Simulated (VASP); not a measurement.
# SnSe: the band gap up a ladder of functionals, part 5 of 7

Which functional reproduces the measured band gap of SnSe, and what does it cost? LASPH is on for some levels and off for others; the table marks which. The start is a cell from a database of measured crystal structures.

VASP 6.6.1, plane waves and PAW; the level of theory is named at each step.

Still holding for the runs below: Spin-orbit coupling is off here; with elements this heavy it splits and shifts levels by tenths of an eV or more.

So far, least gap on mesh and path (eV): step 2 (bands, level LDA, k 2×4×3) 0.478; step 5 (bands, level r2SCAN, k 2×4×3) 0.840; step 6 (bands, level TB-mBJ, k 2×4×3) 0.938; step 7 (bands, level LAK, k 2×4×3) 1.09; step 9 (bands, level HSE06, k 2×4×3) 1.04.

The database entry behind the starting cell differs from later determinations by our own check (a about 1 % short), so it need not match the best structure at ambient conditions.

### 10. Bands with HSEsol, k 2×4×3

This step: HSEsol; plane waves and PAW (Sn_d, Se) (VASP 6.6.1).

HSEsol is the screened hybrid built on PBEsol.

Input file INCAR:

```
SYSTEM = SnSe
PREC = Accurate
ENCUT = 400
EDIFF = 1E-06
NELM = 100
ISMEAR = 0
SIGMA = 0.02
LREAL = .FALSE.
ALGO = Normal
LHFCALC = .TRUE.
AEXX = 0.25
GGA = PS
HFSCREEN = 0.2
LASPH = .TRUE.
NBANDS = 49
PRECFOCK = Fast
LORBIT = 11
LWAVE = .FALSE.
LCHARG = .FALSE.
KPAR = 2
```

Input file POSCAR:

```
SnSe
1.0
   11.3700000000      0.0000000000      0.0000000000
    0.0000000000      4.1860000000      0.0000000000
    0.0000000000      0.0000000000      4.4390000000
Sn Se
4 4
Direct
    0.1187000000      0.2500000000      0.0988000000
    0.3813000000      0.7500000000      0.5988000000
    0.6187000000      0.2500000000      0.4012000000
    0.8813000000      0.7500000000      0.9012000000
    0.8555000000      0.2500000000      0.4828000000
    0.6445000000      0.7500000000      0.9828000000
    0.3555000000      0.2500000000      0.0172000000
    0.1445000000      0.7500000000      0.5172000000
```

Input file KPOINTS:

```
Automatic mesh
0
Gamma
2 4 3
0 0 0
```

Input file KPOINTS_OPT:

```
Line mode
6
Line-mode
Reciprocal
  0.00000000   0.00000000   0.00000000 GAMMA
  0.00000000   0.50000000   0.00000000 X

  0.00000000   0.50000000   0.00000000 X
  0.00000000   0.50000000   0.50000000 S

  0.00000000   0.50000000   0.50000000 S
  0.00000000   0.00000000   0.50000000 Y

  0.00000000   0.00000000   0.50000000 Y
  0.00000000   0.00000000   0.00000000 GAMMA

  0.00000000   0.00000000   0.00000000 GAMMA
  0.50000000   0.00000000   0.00000000 Z

  0.50000000   0.00000000   0.00000000 Z
  0.50000000   0.50000000   0.00000000 U

  0.50000000   0.50000000   0.00000000 U
  0.50000000   0.50000000   0.50000000 R

  0.50000000   0.50000000   0.50000000 R
  0.50000000   0.00000000   0.50000000 T

  0.50000000   0.00000000   0.50000000 T
  0.50000000   0.00000000   0.00000000 Z

  0.00000000   0.00000000   0.50000000 Y
  0.50000000   0.00000000   0.50000000 T

  0.50000000   0.50000000   0.00000000 U
  0.00000000   0.50000000   0.00000000 X

  0.00000000   0.50000000   0.50000000 S
  0.50000000   0.50000000   0.50000000 R
```

The projector-augmented-wave data sets are Sn_d and Se (PBE family, release 64).

Command:

```console
$ mpirun -np 8 vasp_std
```

Numbers of over 12 decimals in the logs are rounded to 6 here.

The log of the run:

```text
[banner, memory and clock lines left out]
running    8 mpi-ranks, on    1 nodes
[...]
[... a notice as in an earlier step ...]

 [... a notice as in an earlier step ...]

 LDA part: xc-table for (Slater+PW92), standard interpolation
 [... a notice as in an earlier step ...]

 found WAVECAR, reading the header
  number of bands has changed, file:    49 present:    52
  trying to continue reading WAVECAR, but it might fail
 POSCAR, INCAR and KPOINTS ok, starting setup
[...]
reading WAVECAR
 random initialization beyond band           49
 the WAVECAR file was read successfully
 initial charge from wavefunction
 entering main loop
       N       E                     dE             d eps       ncg     rms          rms(c)
DAV:   1    -0.414828136404E+02   -0.41483E+02   -0.12325E+00  1264   0.574E+00    0.233E+00
DAV:   2    -0.415084612343E+02   -0.25648E-01   -0.16253E-01  1372   0.194E+00    0.168E+00
DAV:   3    -0.415060217744E+02    0.24395E-02   -0.10564E-02  1756   0.481E-01    0.101E+00
[...]
DAV:   9    -0.415044711123E+02    0.24481E-05   -0.23333E-06   996   0.782E-03    0.299E-02
DAV:  10    -0.415044707757E+02    0.33657E-06   -0.93257E-07   788   0.496E-03
   1 F= -.41504471E+02 E0= -.41504471E+02  d E =-.178808E-13
 Start KPOINTS_OPT (optional k-point list driver)
k-point batch [1-12\72]
       N       E                     dE             ncg
DAV:   1     0.209123794335E+04   -0.15019E+05     1348
DAV:   2    -0.730634608426E+04   -0.93976E+04     1264
DAV:   3    -0.900689447478E+04   -0.17005E+04     1416
DAV:   4    -0.915994791943E+04   -0.15305E+03     1392
[...]
DAV:   8    -0.916637539221E+04   -0.21801E-03     1636
DAV:   9    -0.916637539854E+04   -0.63296E-05     1064
DAV:  10    -0.916637539890E+04   -0.36362E-06      884
[...]
k-point batch [61-72\72]
       N       E                     dE             ncg
DAV:   1     0.201259870112E+04   -0.21923E+05     1324
DAV:   2    -0.739148154195E+04   -0.94041E+04     1256
DAV:   3    -0.909102895479E+04   -0.16995E+04     1436
DAV:   4    -0.923825463881E+04   -0.14723E+03     1400
[...]
DAV:   8    -0.924396756662E+04   -0.23861E-03     1632
DAV:   9    -0.924396757530E+04   -0.86771E-05     1064
DAV:  10    -0.924396757559E+04   -0.29392E-06      848
```

Elapsed: 25 min, on 8 MPI ranks of Intel Xeon 6975P-C (Granite Rapids), shared host; peak memory 3.1 GiB; 3.2 h of CPU time.

Parts of OUTCAR (step 10):

```text
 POSITION                                       TOTAL-FORCE (eV/Angst)
 -----------------------------------------------------------------------------------
      1.34962      1.04650      0.43857         0.034876      0.000000      0.168870
      4.33538      3.13950      2.65807        -0.034876      0.000000      0.168870
      7.03462      1.04650      1.78093         0.034876      0.000000     -0.168870
     10.02038      3.13950      4.00043        -0.034876      0.000000     -0.168870
      9.72703      1.04650      2.14315         0.114232      0.000000      0.182293
      7.32797      3.13950      4.36265        -0.114232      0.000000      0.182293
      4.04203      1.04650      0.07635         0.114232      0.000000     -0.182293
      1.64297      3.13950      2.29585        -0.114232      0.000000     -0.182293
 -----------------------------------------------------------------------------------
    total drift:                                0.000176      0.000017     -0.000037

  FREE ENERGIE OF THE ION-ELECTRON SYSTEM (eV)
  ---------------------------------------------------
  free  energy   TOTEN  =       -41.5044707757 eV

  energy  without entropy=      -41.5044707757  energy(sigma->0) =      -41.50447078

[... 2 parts as in an earlier step ...]

[... 1 further part left out ...]
[key lines of the parts left out:]
E-fermi :   5.2494
```

Electronic bands along the path, in eV, zero at the valence-band top; v1 is the highest filled band, c1 the lowest empty one:

```
          point     v4     v3     v2     v1    c1    c2    c3    c4
              Γ  -1.82  -1.25  -0.84  -0.63  1.16  3.45  3.52  3.53
0.40 of the way  -1.77  -0.83  -0.82  -0.50  1.50  1.91  3.20  3.41
              X  -1.08  -1.08  -0.88  -0.88  1.42  1.42  1.92  1.92
0.40 of the way  -1.98  -1.98  -0.82  -0.82  1.46  1.46  2.93  2.93
              S  -2.60  -2.60  -1.68  -1.68  3.34  3.34  3.67  3.67
0.40 of the way  -2.04  -2.04  -1.23  -1.23  2.25  2.25  4.05  4.05
              Y  -0.85  -0.85  -0.23  -0.23  1.62  1.62  2.01  2.01
0.40 of the way  -1.42  -0.76  -0.70  -0.05  1.44  1.80  2.18  2.28
              Γ  -1.82  -1.25  -0.84  -0.63  1.16  3.45  3.52  3.53
0.60 of the way  -2.08  -1.95  -0.76  -0.64  2.28  3.13  3.23  3.78
              Z  -2.14  -2.14  -0.68  -0.68  3.08  3.08  3.34  3.34
0.40 of the way  -1.85  -1.85  -0.56  -0.56  2.48  2.48  3.26  3.26
              U  -1.11  -1.11  -1.11  -1.11  1.92  1.92  1.92  1.92
0.40 of the way  -1.53  -1.53  -1.53  -1.53  2.57  2.57  2.57  2.57
              R  -1.73  -1.73  -1.73  -1.73  3.05  3.05  3.05  3.05
0.40 of the way  -2.00  -2.00  -1.48  -1.48  2.94  2.94  3.85  3.85
              T  -0.60  -0.60  -0.23  -0.23  1.59  1.59  2.08  2.08
0.40 of the way  -1.24  -1.24  -0.53  -0.53  2.13  2.13  2.66  2.66
              Z  -2.14  -2.14  -0.68  -0.68  3.08  3.08  3.34  3.34
      jump to Y  -0.85  -0.85  -0.23  -0.23  1.62  1.62  2.01  2.01
0.60 of the way  -0.67  -0.67  -0.21  -0.21  1.55  1.55  2.06  2.06
              T  -0.60  -0.60  -0.23  -0.23  1.59  1.59  2.08  2.08
      jump to U  -1.11  -1.11  -1.11  -1.11  1.92  1.92  1.92  1.92
0.40 of the way  -1.17  -1.17  -0.99  -0.99  1.65  1.65  2.05  2.05
              X  -1.08  -1.08  -0.88  -0.88  1.42  1.42  1.92  1.92
      jump to S  -2.60  -2.60  -1.68  -1.68  3.34  3.34  3.67  3.67
```

Of the projections kept (Sn, Se), the largest for each band there; the rest of the weight can lie on other orbitals:

```
point       v4       v3       v2       v1       c1       c2       c3       c4
    Γ  Se 0.84  Se 0.53  Se 0.72  Se 0.68  Sn 0.86  Sn 0.71  Sn 0.62  Sn 0.59
    X  Sn 0.52  Sn 0.52  Sn 0.51  Sn 0.51  Sn 0.70  Sn 0.70  Sn 0.62  Sn 0.62
    S  Se 0.54  Se 0.54  Se 0.65  Se 0.65  Sn 0.64  Sn 0.64  Se 0.51  Se 0.51
    Y  Se 0.52  Se 0.52  Sn 0.56  Sn 0.56  Sn 0.72  Sn 0.72  Sn 0.84  Sn 0.84
    Γ  Se 0.84  Se 0.53  Se 0.72  Se 0.68  Sn 0.86  Sn 0.71  Sn 0.62  Sn 0.59
    Z  Se 0.81  Se 0.81  Se 0.72  Se 0.72  Sn 0.64  Sn 0.64  Sn 0.69  Sn 0.69
```

The gap is 0.99 eV, indirect. Against LDA that is +0.51 eV; this run took 32 times the core time, on fewer points of the path.

### 11. Bands with r2SCANh, k 2×4×3

This step: r2SCANh; plane waves and PAW (Sn_d, Se) (VASP 6.6.1).

r2SCANh replaces a tenth of the r2SCAN exchange by exact exchange.

Changes to INCAR since step 10:

```diff
@@ -10,5 +10,4 @@
 LHFCALC = .TRUE.
-AEXX = 0.25
-GGA = PS
-HFSCREEN = 0.2
+AEXX = 0.1
+METAGGA = R2SCAN
 LASPH = .TRUE.
@@ -16,2 +15,3 @@
 PRECFOCK = Fast
+HFRCUT = -1
 LORBIT = 11
```

POSCAR is that of step 10.

KPOINTS is that of step 10.

KPOINTS_OPT is that of step 10.

Command:

```console
$ mpirun -np 8 vasp_std
```

The log of the run:

```text
[banner, memory and clock lines left out]
running    8 mpi-ranks, on    1 nodes
[...]
[... a notice as in an earlier step ...]

 [... a notice as in an earlier step ...]

 LDA part: xc-table for (None), standard interpolation
 [... a notice as in an earlier step ...]

 found WAVECAR, reading the header
  number of bands has changed, file:    49 present:    52
  trying to continue reading WAVECAR, but it might fail
 POSCAR, INCAR and KPOINTS ok, starting setup
[...]
HFRCUT set to (new)   10.657512
 reading WAVECAR
 random initialization beyond band           49
 the WAVECAR file was read successfully
 initial charge from wavefunction
 entering main loop
       N       E                     dE             d eps       ncg     rms          rms(c)
DAV:   1    -0.151611383602E+03   -0.15161E+03   -0.13649E+00  1256   0.787E+00    0.225E+00
DAV:   2    -0.151629522411E+03   -0.18139E-01   -0.18006E-01  1328   0.221E+00    0.165E+00
DAV:   3    -0.151625305924E+03    0.42165E-02   -0.17515E-02  1688   0.607E-01    0.114E+00
[...]
DAV:  12    -0.151626160691E+03   -0.64873E-06   -0.67854E-07   716   0.561E-03
   1 F= -.15162616E+03 E0= -.15162616E+03  d E =-.101936E-27
 Start KPOINTS_OPT (optional k-point list driver)
k-point batch [1-12\72]
       N       E                     dE             ncg
DAV:   1     0.210969432332E+04   -0.15001E+05     1336
DAV:   2    -0.699765562994E+04   -0.91073E+04     1256
DAV:   3    -0.863677903756E+04   -0.16391E+04     1456
DAV:   4    -0.876253853068E+04   -0.12576E+03     1420
[...]
DAV:   8    -0.876676670135E+04   -0.85628E-04     1720
DAV:   9    -0.876676670247E+04   -0.11168E-05      964
DAV:  10    -0.876676670266E+04   -0.18908E-06      896
[...]
k-point batch [61-72\72]
       N       E                     dE             ncg
DAV:   1     0.204355437112E+04   -0.21892E+05     1324
DAV:   2    -0.707835664441E+04   -0.91219E+04     1264
DAV:   3    -0.871532623884E+04   -0.16370E+04     1444
DAV:   4    -0.883694409160E+04   -0.12162E+03     1452
DAV:   5    -0.884093187298E+04   -0.39878E+01     1480
DAV:   6    -0.884107501948E+04   -0.14315E+00     1796
DAV:   7    -0.884107890514E+04   -0.38857E-02     1800
DAV:   8    -0.884107895675E+04   -0.51602E-04     1752
DAV:   9    -0.884107895755E+04   -0.80887E-06      872
```

The job ended after 23 min (8 MPI ranks; peak memory 2.6 GiB; 3 h of CPU time).

From OUTCAR (step 11):

```text
 POSITION                                       TOTAL-FORCE (eV/Angst)
 -----------------------------------------------------------------------------------
      1.34962      1.04650      0.43857         0.027533     -0.000000      0.165144
      4.33538      3.13950      2.65807        -0.027533     -0.000000      0.165144
      7.03462      1.04650      1.78093         0.027533      0.000000     -0.165144
     10.02038      3.13950      4.00043        -0.027533      0.000000     -0.165144
      9.72703      1.04650      2.14315         0.098067     -0.000000      0.193401
      7.32797      3.13950      4.36265        -0.098067     -0.000000      0.193401
      4.04203      1.04650      0.07635         0.098067     -0.000000     -0.193401
      1.64297      3.13950      2.29585        -0.098067     -0.000000     -0.193401
 -----------------------------------------------------------------------------------
    total drift:                                0.000120     -0.000006     -0.000051

  FREE ENERGIE OF THE ION-ELECTRON SYSTEM (eV)
  ---------------------------------------------------
  free  energy   TOTEN  =      -151.6261606914 eV

  energy  without entropy=     -151.6261606914  energy(sigma->0) =     -151.62616069

[... 2 parts as in an earlier step ...]

[... 1 further part left out ...]
[key lines of the parts left out:]
E-fermi :   5.3300
```

The k-mesh is coarse for unscreened exact exchange, which converges slowly with it.

Electronic bands along the path, in eV, zero at the valence-band top; v1 is the highest filled band, c1 the lowest empty one:

```
          point     v4     v3     v2     v1    c1    c2    c3    c4
              Γ  -1.81  -1.19  -0.83  -0.61  1.37  3.65  3.79  3.81
0.40 of the way  -1.75  -0.83  -0.80  -0.49  1.71  2.14  3.37  3.57
              X  -1.05  -1.05  -0.87  -0.87  1.68  1.68  2.18  2.18
0.40 of the way  -1.92  -1.92  -0.78  -0.78  1.67  1.67  3.10  3.10
              S  -2.52  -2.52  -1.61  -1.61  3.51  3.51  3.82  3.82
0.40 of the way  -1.98  -1.98  -1.18  -1.18  2.44  2.44  4.18  4.18
              Y  -0.76  -0.76  -0.14  -0.14  1.80  1.80  2.16  2.16
0.40 of the way  -1.38  -0.74  -0.67  -0.05  1.71  2.01  2.40  2.42
              Γ  -1.81  -1.19  -0.83  -0.61  1.37  3.65  3.79  3.81
0.60 of the way  -2.00  -1.93  -0.75  -0.62  2.46  3.41  3.51  3.95
              Z  -2.12  -2.12  -0.67  -0.67  3.34  3.34  3.52  3.52
0.40 of the way  -1.81  -1.81  -0.56  -0.56  2.69  2.69  3.44  3.44
              U  -1.09  -1.09  -1.09  -1.09  2.17  2.17  2.17  2.17
0.40 of the way  -1.46  -1.46  -1.46  -1.46  2.74  2.74  2.74  2.74
              R  -1.68  -1.68  -1.68  -1.68  3.27  3.27  3.27  3.27
0.40 of the way  -1.93  -1.93  -1.43  -1.43  3.12  3.12  4.06  4.06
              T  -0.54  -0.54  -0.14  -0.14  1.77  1.77  2.22  2.22
0.40 of the way  -1.18  -1.18  -0.52  -0.52  2.37  2.37  2.79  2.79
              Z  -2.12  -2.12  -0.67  -0.67  3.34  3.34  3.52  3.52
      jump to Y  -0.76  -0.76  -0.14  -0.14  1.80  1.80  2.16  2.16
0.60 of the way  -0.60  -0.60  -0.13  -0.13  1.73  1.73  2.20  2.20
              T  -0.54  -0.54  -0.14  -0.14  1.77  1.77  2.22  2.22
      jump to U  -1.09  -1.09  -1.09  -1.09  2.17  2.17  2.17  2.17
0.40 of the way  -1.14  -1.14  -0.98  -0.98  1.91  1.91  2.30  2.30
              X  -1.05  -1.05  -0.87  -0.87  1.68  1.68  2.18  2.18
      jump to S  -2.52  -2.52  -1.61  -1.61  3.51  3.51  3.82  3.82
```

Of the projections kept (Sn, Se), the largest for each band there; the rest of the weight can lie on other orbitals:

```
point       v4       v3       v2       v1       c1       c2       c3       c4
    Γ  Se 0.83  Se 0.53  Se 0.72  Se 0.68  Sn 0.86  Sn 0.71  Sn 0.63  Sn 0.61
    X  Sn 0.52  Sn 0.52  Sn 0.51  Sn 0.51  Sn 0.71  Sn 0.71  Sn 0.62  Sn 0.62
    S  Se 0.54  Se 0.54  Se 0.65  Se 0.65  Sn 0.64  Sn 0.64  Sn 0.50  Sn 0.50
    Y  Se 0.54  Se 0.54  Sn 0.56  Sn 0.56  Sn 0.74  Sn 0.74  Sn 0.84  Sn 0.84
    Γ  Se 0.83  Se 0.53  Se 0.72  Se 0.68  Sn 0.86  Sn 0.71  Sn 0.63  Sn 0.61
    Z  Se 0.81  Se 0.81  Se 0.72  Se 0.72  Sn 0.63  Sn 0.63  Sn 0.71  Sn 0.71
```

The gap is 1.25 eV, indirect. Against LDA that is +0.77 eV; this run took 29 times the core time, on fewer points of the path.

[end of part 5 of 7]

[Lines on the potential files, build, host, timing and source positions are cut from VASP's logs without a mark.]

[Logs are printed without paths, hosts, clocks, repeated set-up lines and the standing remarks that a program may print on its own settings, such as how far it seeks lower states.]

[Hosts, paths, dates, database ids (printed as entryN), source tags and the programs' standing remarks are cut or masked in the printed files.]

[A measured line is paired with the nearest computed mode of its activity, which favours agreement.]

[In band tables of VASP the shares of atoms and orbitals are scaled to a sum of 1 inside the atoms' spheres.]
